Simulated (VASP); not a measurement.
# NaHg3 (Fm-3m) in VASP: a series of runs, part 3 of 3

VASP 6.6.1.

**6. Relaxation of cell and atoms, LDA**

This run uses another cell than the first one, of 24.54 Å³/atom.

The input, INCAR:

```
ALGO = Normal
EDIFF = 1E-6
EDIFFG = -0.01
ENCUT = 600
IBRION = 2
ISIF = 3
ISMEAR = 1
LASPH = True
LCHARG = False
LREAL = False
LWAVE = False
NELM = 100
NSW = 80
PREC = Accurate
SIGMA = 0.1
```

The input, KPOINTS:

```
k-points
0
Gamma
  6 6 6
```

The input, POSCAR:

```
NaHg3
1.0
    0.0000000000      3.6610784400      3.6610784400
    3.6610784400      0.0000000000      3.6610784400
    3.6610784400      3.6610784400      0.0000000000
Na Hg
1 3
Direct
    0.0000000000      0.0000000000      0.0000000000
    0.2500000000      0.2500000000      0.2500000000
    0.7500000000      0.7500000000      0.7500000000
    0.5000000000      0.5000000000      0.5000000000
```

Potentials or basis: VASP PAW LDA potentials, release 64 (Na_pv, Hg).

Run with:

```sh
$ cat potpaw_LDA.64/Na_pv/POTCAR potpaw_LDA.64/Hg/POTCAR > POTCAR
$ mpirun -np 1 vasp_std > vasp.out
```

OUTCAR:

```text
EDIFF = 1E-6
   EDIFFG = -0.01
   ENCUT = 600
   IBRION = 2
   ISIF = 3
   ISMEAR = 1
   LASPH = True
   LREAL = False
   NELM = 100
   NSW = 80
   PREC = Accurate

 ion  position               nearest neighbor table
   1  0.000  0.000  0.000-   3 3.17   3 3.17   3 3.17   2 3.17   2 3.17   2 3.17   3 3.17   2 3.17

   2  0.250  0.250  0.250-   1 3.17   1 3.17   1 3.17   4 3.17   4 3.17   4 3.17   4 3.17   1 3.17
                             3 3.66   3 3.66   3 3.66   3 3.66   3 3.66   3 3.66
   3  0.750  0.750  0.750-   4 3.17   4 3.17   4 3.17   1 3.17   1 3.17   1 3.17   4 3.17   1 3.17
                             2 3.66   2 3.66   2 3.66   2 3.66   2 3.66   2 3.66
   4  0.500  0.500  0.500-   2 3.17   2 3.17   2 3.17   3 3.17   3 3.17   3 3.17   3 3.17   2 3.17

  LATTYP: Found a face centered cubic cell.
 ALAT       =     7.3221568800

  Lattice vectors:

 A1 = (   0.0000000000,   3.6610784400,   3.6610784400)
 A2 = (   3.6610784400,   0.0000000000,   3.6610784400)
 A3 = (   3.6610784400,   3.6610784400,   0.0000000000)

Analysis of symmetry for initial positions (statically):
=====================================================================
 Subroutine PRICEL returns:
 Original cell was already a primitive cell.

 Routine SETGRP: Setting up the symmetry group for a
 face centered cubic supercell.

 Subroutine GETGRP returns: Found 48 space group operations
 (whereof 48 operations were pure point group operations)
 out of a pool of 48 trial point group operations.

The static configuration has the point symmetry O_h .

Analysis of symmetry for dynamics (positions and initial velocities):
=====================================================================
 Subroutine PRICEL returns:
 Original cell was already a primitive cell.

 Routine SETGRP: Setting up the symmetry group for a
 face centered cubic supercell.

 Subroutine GETGRP returns: Found 48 space group operations
 (whereof 48 operations were pure point group operations)
 out of a pool of 48 trial point group operations.

[... 105 lines left out ...]
   PSTRESS=    0.0 pullay stress
   NELECT =      43.0000    total number of electrons
   NUPDOWN=      -1.0000    fix difference up-down
   EMIN   =  10.00;   EMAX   =-10.00  energy-range for DOS
   EFERMI =   0.00;   METHOD = LEGACY
   ISMEAR =     1;   SIGMA  =   0.10  broadening in eV -4-tet -1-fermi 0-gaus
   EFERMI_NEDOS =   21; number of points for ismear=-14 and -15
   IALGO  =     38    algorithm
   IMIX   =      4    mixing-type and parameters
     AMIX     =   0.40;   BMIX     =  1.00
     AMIX_MAG =   1.60;   BMIX_MAG =  1.00
  volume/ion in A,a.u.               =      24.54       165.57
  Fermi-wavevector in a.u.,A,eV,Ry     =   1.243403  2.349691 21.035305  1.546051
  Thomas-Fermi vector in A             =   2.377715
   LORBIT       =      0    0 simple, 1 ext, 2 COOP (PROOUT), +10 PAW based schemes
   GGA     = CA    functional components
   LHFCALC =     F    Hartree Fock is set to
   AEXX    =    0.0000 exact exchange contribution
   IVDW    =     0    specifies the selected vdW correction
   LEPSILON=     F    determine dielectric tensor
   LRPA    =     F    only Hartree local field effects (RPA)
 conjugate gradient relaxation of ions
 non-spin polarized calculation
 Methfessel and Paxton  Order N= 1 SIGMA  =   0.10
  energy-cutoff  :      600.00
  volume of cell :       98.14
 maximum number of plane-waves:      3302
 NGX is ok and might be reduce to    42
   NGX = 21   NGY = 21   NGZ = 21

--------------------------------------- Ionic step        1  -------------------------------------------

 number of electron      43.0000001 magnetization

 Free energy of the ion-electron system (eV)
  ---------------------------------------------------
  ext. energy  EPLUGINS =         0.00000000
  ---------------------------------------------------
  free energy    TOTEN  =        -5.11341175 eV

  energy without entropy =       -5.11157479  energy(sigma->0) =       -5.11279943

------------------------ aborting loop because EDIFF is reached ----------------------------------------

  FORCE on cell =-STRESS in cart. coord.  units (eV):
  Direction    XX          YY          ZZ          XY          YZ          ZX
  --------------------------------------------------------------------------------------
  -------------------------------------------------------------------------------------
  Total       -2.2054326     -2.2054326     -2.2054326     -0.0000000      0.0000000     -0.0000000
  in kB      -36.0037114    -36.0037114    -36.0037114     -0.0000000      0.0000000     -0.0000000
  external PRESSURE =     -36.0037114 kB  Pullay stress =       0.0000000 kB
[... 101 lines left out ...]
--------------------------------------- Ionic step        4  -------------------------------------------

 number of electron      43.0000008 magnetization

 Free energy of the ion-electron system (eV)
  ---------------------------------------------------
  ext. energy  EPLUGINS =         0.00000000
  ---------------------------------------------------
  free energy    TOTEN  =        -5.25259990 eV

  energy without entropy =       -5.24856207  energy(sigma->0) =       -5.25125396

 E-fermi :   2.9112     XC(G=0): -10.8867

 val. band max:        2.9100313320   @ k =   0.3333   0.0000   0.0000
 cond. band min:       3.0239300964   @ k =   0.1667   0.1667   0.0000
 fundamental gap:      0.1138987644
 Fermi energy:         2.9111839029

 k-point     1 :       0.0000    0.0000    0.0000
  band No.  band energies     occupation
      1     -21.3517      2.00000
      2     -21.3517      2.00000
      3     -21.3517      2.00000
      4      -6.0945      2.00000
      5      -5.1306      2.00000
      6      -5.1306      2.00000
[... 468 lines left out ...]
  FREE ENERGIE OF THE ION-ELECTRON SYSTEM (eV)
  ---------------------------------------------------
  free  energy   TOTEN  =        -5.2525998961 eV

  energy  without entropy=       -5.2485620740  energy(sigma->0) =       -5.25125396

 reached required accuracy - stopping structural energy minimisation
```

Run time: 68 s. Hardware: 1 thread of AMD EPYC 9R45 (Zen 5), shared host; peak memory 0.21 GiB.

What came out:

| Property | Result |
| --- | --- |
| Free energy | -5.2526 eV |
| Relaxed volume | 21.61 Å³/atom |
| Relaxed cell | a = 4.963 Å, b = 4.963 Å, c = 4.963 Å, α = 60.00°, β = 60.00°, γ = 60.00° |
| Space group after relaxing (to 0.1 Å) | Fm-3m (No. 225) |
| Energy gained by relaxing | 34.8 meV/atom |
| Ionic steps | 4 |
| Pressure after relaxing | 0.0 GPa |
| Band gap on the k mesh | zero (an odd number of electrons rules out a gap without spin polarisation) |

Step by step:
```
step  energy change (eV)  largest force (eV/Å)  pressure (GPa)  volume (Å³)
   1              0.0000                0.0000           -3.60        98.14
   2             -0.1212                0.0000           -1.41        90.52
   3             -0.1391                0.0000           -0.12        86.79
   4             -0.1392                0.0000            0.01        86.46
```

Final structure:
```
Na Hg
1.0
     0.00000    3.50958    3.50958
     3.50958    0.00000    3.50958
     3.50958    3.50958    0.00000
Na Hg
1 3
Direct
  0.00000 0.00000 0.00000
  0.25000 0.25000 0.25000
  0.75000 0.75000 0.75000
  0.50000 0.50000 0.50000
```

Levels at points of the mesh, in eV from the Fermi level:
```
           k point  band 17  band 18  band 19  band 20  band 21  band 22  band 23  band 24  band 25
(0.00, 0.00, 0.00)    -6.40    -6.40    -6.40    -0.59     1.53     2.56     2.56     2.56     3.75
(0.50, 0.00, 0.00)    -6.26    -6.26    -5.70    -5.32    -0.09     1.44     1.44     2.65     3.38
(0.50, 0.50, 0.00)    -6.18    -6.18    -4.96    -4.61    -1.87    -1.16    -1.16     2.18     8.06
```

Caveat: spin-orbit coupling is left out, which moves the levels of the heavy elements.

**7. Relaxation of cell and atoms, PBEsol**

This run uses another cell than the first one, of 24.54 Å³/atom.

The input, INCAR:

```
SYSTEM = NaHg3
PREC = Accurate ; ENCUT = 600
EDIFF = 1E-7 ; ISMEAR = 1
SIGMA = 0.1 ; LREAL = .False.
LASPH = .True. ; NELM = 80
ALGO = Normal ; ISIF = 3
LWAVE = .False. ; LCHARG = .False.
GGA = PS ; IBRION = 2
NSW = 80 ; EDIFFG = -0.01
```

The input, KPOINTS:

```
regular mesh
0
Gamma
  6 6 6
  0 0 0
```

POSCAR is that of step 6.

Potentials or basis: VASP PAW PBE potentials, release 64 (Na_pv, Hg).

Run with:

```sh
$ cat potpaw_PBE.64/Na_pv/POTCAR potpaw_PBE.64/Hg/POTCAR > POTCAR
$ mpirun -np 1 vasp_std > vasp.out
```

OUTCAR:

```text
SYSTEM = NaHg3
   PREC = Accurate
   ENCUT = 600
   EDIFF = 1E-7
   ISMEAR = 1
   LREAL = .False.
   LASPH = .True.
   NELM = 80
   ISIF = 3
   GGA = PS
   IBRION = 2
   NSW = 80
   EDIFFG = -0.01

 ion  position               nearest neighbor table
   1  0.000  0.000  0.000-   3 3.17   3 3.17   3 3.17   2 3.17   2 3.17   2 3.17   3 3.17   2 3.17

   2  0.250  0.250  0.250-   1 3.17   1 3.17   1 3.17   4 3.17   4 3.17   4 3.17   4 3.17   1 3.17
                             3 3.66   3 3.66   3 3.66   3 3.66   3 3.66   3 3.66
   3  0.750  0.750  0.750-   4 3.17   4 3.17   4 3.17   1 3.17   1 3.17   1 3.17   4 3.17   1 3.17
                             2 3.66   2 3.66   2 3.66   2 3.66   2 3.66   2 3.66
   4  0.500  0.500  0.500-   2 3.17   2 3.17   2 3.17   3 3.17   3 3.17   3 3.17   3 3.17   2 3.17

  LATTYP: Found a face centered cubic cell.
 ALAT       =     7.3221568800

  Lattice vectors:

 A1 = (   0.0000000000,   3.6610784400,   3.6610784400)
 A2 = (   3.6610784400,   0.0000000000,   3.6610784400)
 A3 = (   3.6610784400,   3.6610784400,   0.0000000000)

Analysis of symmetry for initial positions (statically):
=====================================================================
 Subroutine PRICEL returns:
 Original cell was already a primitive cell.

 Routine SETGRP: Setting up the symmetry group for a
 face centered cubic supercell.

 Subroutine GETGRP returns: Found 48 space group operations
 (whereof 48 operations were pure point group operations)
 out of a pool of 48 trial point group operations.

The static configuration has the point symmetry O_h .

Analysis of symmetry for dynamics (positions and initial velocities):
=====================================================================
 Subroutine PRICEL returns:
 Original cell was already a primitive cell.

 Routine SETGRP: Setting up the symmetry group for a
 face centered cubic supercell.

 Subroutine GETGRP returns: Found 48 space group operations
 (whereof 48 operations were pure point group operations)
 out of a pool of 48 trial point group operations.

The dynamic configuration has the point symmetry O_h .

 Subroutine INISYM returns: Found 48 space group operations
[... 104 lines left out ...]
   NUPDOWN=      -1.0000    fix difference up-down
   EMIN   =  10.00;   EMAX   =-10.00  energy-range for DOS
   EFERMI =   0.00;   METHOD = LEGACY
   ISMEAR =     1;   SIGMA  =   0.10  broadening in eV -4-tet -1-fermi 0-gaus
   EFERMI_NEDOS =   21; number of points for ismear=-14 and -15
   IALGO  =     38    algorithm
   IMIX   =      4    mixing-type and parameters
     AMIX     =   0.40;   BMIX     =  1.00
     AMIX_MAG =   1.60;   BMIX_MAG =  1.00
  volume/ion in A,a.u.               =      24.54       165.57
  Fermi-wavevector in a.u.,A,eV,Ry     =   1.243403  2.349691 21.035305  1.546051
  Thomas-Fermi vector in A             =   2.377715
   LORBIT       =      0    0 simple, 1 ext, 2 COOP (PROOUT), +10 PAW based schemes
   GGA     = PS    functional components
   LHFCALC =     F    Hartree Fock is set to
   AEXX    =    0.0000 exact exchange contribution
   IVDW    =     0    specifies the selected vdW correction
   LEPSILON=     F    determine dielectric tensor
   LRPA    =     F    only Hartree local field effects (RPA)
 conjugate gradient relaxation of ions
 non-spin polarized calculation
 Methfessel and Paxton  Order N= 1 SIGMA  =   0.10
  energy-cutoff  :      600.00
  volume of cell :       98.14
 maximum number of plane-waves:      3302
 NGX is ok and might be reduce to    42
   NGX = 21   NGY = 21   NGZ = 21

--------------------------------------- Ionic step        1  -------------------------------------------

 number of electron      43.0000013 magnetization

 Free energy of the ion-electron system (eV)
  ---------------------------------------------------
  ext. energy  EPLUGINS =         0.00000000
  ---------------------------------------------------
  free energy    TOTEN  =        -3.90239411 eV

  energy without entropy =       -3.90062441  energy(sigma->0) =       -3.90180421

------------------------ aborting loop because EDIFF is reached ----------------------------------------

  FORCE on cell =-STRESS in cart. coord.  units (eV):
  Direction    XX          YY          ZZ          XY          YZ          ZX
  --------------------------------------------------------------------------------------
  -------------------------------------------------------------------------------------
  Total       -0.9640528     -0.9640528     -0.9640528      0.0000000      0.0000000     -0.0000000
  in kB      -15.7381719    -15.7381719    -15.7381719      0.0000000      0.0000000     -0.0000000
  external PRESSURE =     -15.7381719 kB  Pullay stress =       0.0000000 kB
[... 63 lines left out ...]
--------------------------------------- Ionic step        3  -------------------------------------------

 number of electron      42.9999992 magnetization

 Free energy of the ion-electron system (eV)
  ---------------------------------------------------
  ext. energy  EPLUGINS =         0.00000000
  ---------------------------------------------------
  free energy    TOTEN  =        -3.92820447 eV

  energy without entropy =       -3.92512470  energy(sigma->0) =       -3.92717788

 E-fermi :   2.4305     XC(G=0): -10.3117

 val. band max:        2.4103735265   @ k =   0.5000   0.3333   0.0000
 cond. band min:       2.5059240976   @ k =  -0.3333   0.3333   0.0000
 fundamental gap:      0.0955505711
 Fermi energy:         2.4305129761

 k-point     1 :       0.0000    0.0000    0.0000
  band No.  band energies     occupation
      1     -21.7445      2.00000
      2     -21.7445      2.00000
      3     -21.7445      2.00000
      4      -6.0273      2.00000
      5      -5.2393      2.00000
      6      -5.2393      2.00000
[... 468 lines left out ...]
  FREE ENERGIE OF THE ION-ELECTRON SYSTEM (eV)
  ---------------------------------------------------
  free  energy   TOTEN  =        -3.9282044697 eV

  energy  without entropy=       -3.9251247007  energy(sigma->0) =       -3.92717788

 reached required accuracy - stopping structural energy minimisation
```

OSZICAR:

```text
N       E                     dE             d eps       ncg     rms          rms(c)
DAV:   1     0.422160445080E+03    0.42216E+03   -0.23174E+04   808   0.196E+03
DAV:   2     0.188555619643E+02   -0.40330E+03   -0.39393E+03   826   0.489E+02
DAV:   3    -0.381950840828E+01   -0.22675E+02   -0.22473E+02   894   0.118E+02
[... 27 lines left out ...]
DAV:   5    -0.392819800701E+01    0.11265E-03   -0.54997E-04   820   0.223E-01    0.139E-02
DAV:   6    -0.392820110229E+01   -0.30953E-05   -0.19622E-05   874   0.384E-02    0.103E-02
DAV:   7    -0.392820334540E+01   -0.22431E-05   -0.12123E-06   857   0.116E-02    0.408E-03
DAV:   8    -0.392820451466E+01   -0.11693E-05   -0.62441E-07   809   0.829E-03    0.100E-03
DAV:   9    -0.392820446966E+01    0.44993E-07   -0.91513E-08   402   0.356E-03
   3 F= -.39282045E+01 E0= -.39271779E+01  d E =-.258104E-01
```

CONTCAR:

```text
NaHg3
   1.00000000000000
     0.0000000000000000    3.5967819807482719    3.5967819807482719
     3.5967819807482719    0.0000000000000000    3.5967819807482719
     3.5967819807482719    3.5967819807482719   -0.0000000000000000
  Na              Hg
     1     3
Direct
     0.0000000000000000    0.0000000000000000    0.0000000000000000
     0.2500000000000000    0.2500000000000000    0.2500000000000000
     0.7500000000000000    0.7500000000000000    0.7500000000000000
     0.5000000000000000    0.5000000000000000    0.5000000000000000

  0.00000000E+00  0.00000000E+00  0.00000000E+00
  0.00000000E+00  0.00000000E+00  0.00000000E+00
  0.00000000E+00  0.00000000E+00  0.00000000E+00
  0.00000000E+00  0.00000000E+00  0.00000000E+00
```

It took 67 s on 1 thread of AMD EPYC 9R45 (Zen 5), shared host; peak memory 0.25 GiB.

What came out:

| Quantity | Value |
| --- | --- |
| Free energy | -3.9282 eV |
| Relaxed volume | 23.27 Å³/atom |
| Relaxed cell | a = 5.087 Å, b = 5.087 Å, c = 5.087 Å, α = 60.00°, β = 60.00°, γ = 60.00° |
| Space group after relaxing (to 0.1 Å) | Fm-3m (No. 225) |
| Energy gained by relaxing | 6.5 meV/atom |
| Ionic steps | 3 |
| Pressure after relaxing | 0.0 GPa |
| Band gap on the k mesh | zero (an odd number of electrons rules out a gap without spin polarisation) |

Step by step:
```tsv
step	energy change (eV)	largest force (eV/Å)	pressure (GPa)	volume (Å³)
1	0.0000	0.0000	-1.57	98.14
2	-0.0228	0.0000	-0.57	94.76
3	-0.0258	0.0000	-0.01	93.06
```

Final structure:
```
Na Hg
1.0
     0.00000    3.59678    3.59678
     3.59678    0.00000    3.59678
     3.59678    3.59678    0.00000
Na Hg
1 3
Direct
  0.00000 0.00000 0.00000
  0.25000 0.25000 0.25000
  0.75000 0.75000 0.75000
  0.50000 0.50000 0.50000
```

Caveat: the PAW data sets were made with another functional, which shifts forces and pressure a little; spin-orbit coupling is left out, which moves the levels of the heavy elements.

**8. Summary**

```csv
task,level,potentials or basis,cell,cutoff (eV),gap on the mesh (eV),pressure (GPa),relaxed volume (Å³/atom)
single point,LDA,"VASP PAW LDA potentials, release 64 (Na_pv, Hg)","a = 4.948 Å, angles 60.0°, 4 atoms",520,none,0.2,-
single point,PBEsol,"VASP PAW PBE potentials, release 64 (Na_pv, Hg)","a = 5.071 Å, angles 60.0°, 4 atoms",520,none,0.2,-
single point,BLYP+D3(BJ),"VASP PAW PBE potentials, release 64 (Na_pv, Hg)","a = 5.141 Å, angles 60.0°, 4 atoms",520,none,0.2,-
relaxation of cell and atoms,BLYP+D3(BJ),"VASP PAW PBE potentials, release 64 (Na_pv, Hg)","relaxed from a = 5.178 Å, angles 60.0°, 4 atoms",600,none,0.0,24.26
relaxation of cell and atoms,LDA,"VASP PAW LDA potentials, release 64 (Na_pv, Hg)","relaxed from a = 5.178 Å, angles 60.0°, 4 atoms",600,none,0.0,21.61
relaxation of cell and atoms,PBEsol,"VASP PAW PBE potentials, release 64 (Na_pv, Hg)","relaxed from a = 5.178 Å, angles 60.0°, 4 atoms",600,none,0.0,23.27
```

Alike in all rows: no spin polarisation; k mesh 6 × 6 × 6; smearing methfessel-paxton 0.1 eV.

Caveats: spin-orbit coupling is left out, which moves the levels of the heavy elements; the PAW data sets were made with another functional, which shifts forces and pressure a little (at least some runs).

Absolute energies hang on the potentials; compare differences alone.

The gap in the log of VASP goes by the Fermi energy; the results here count the filled bands.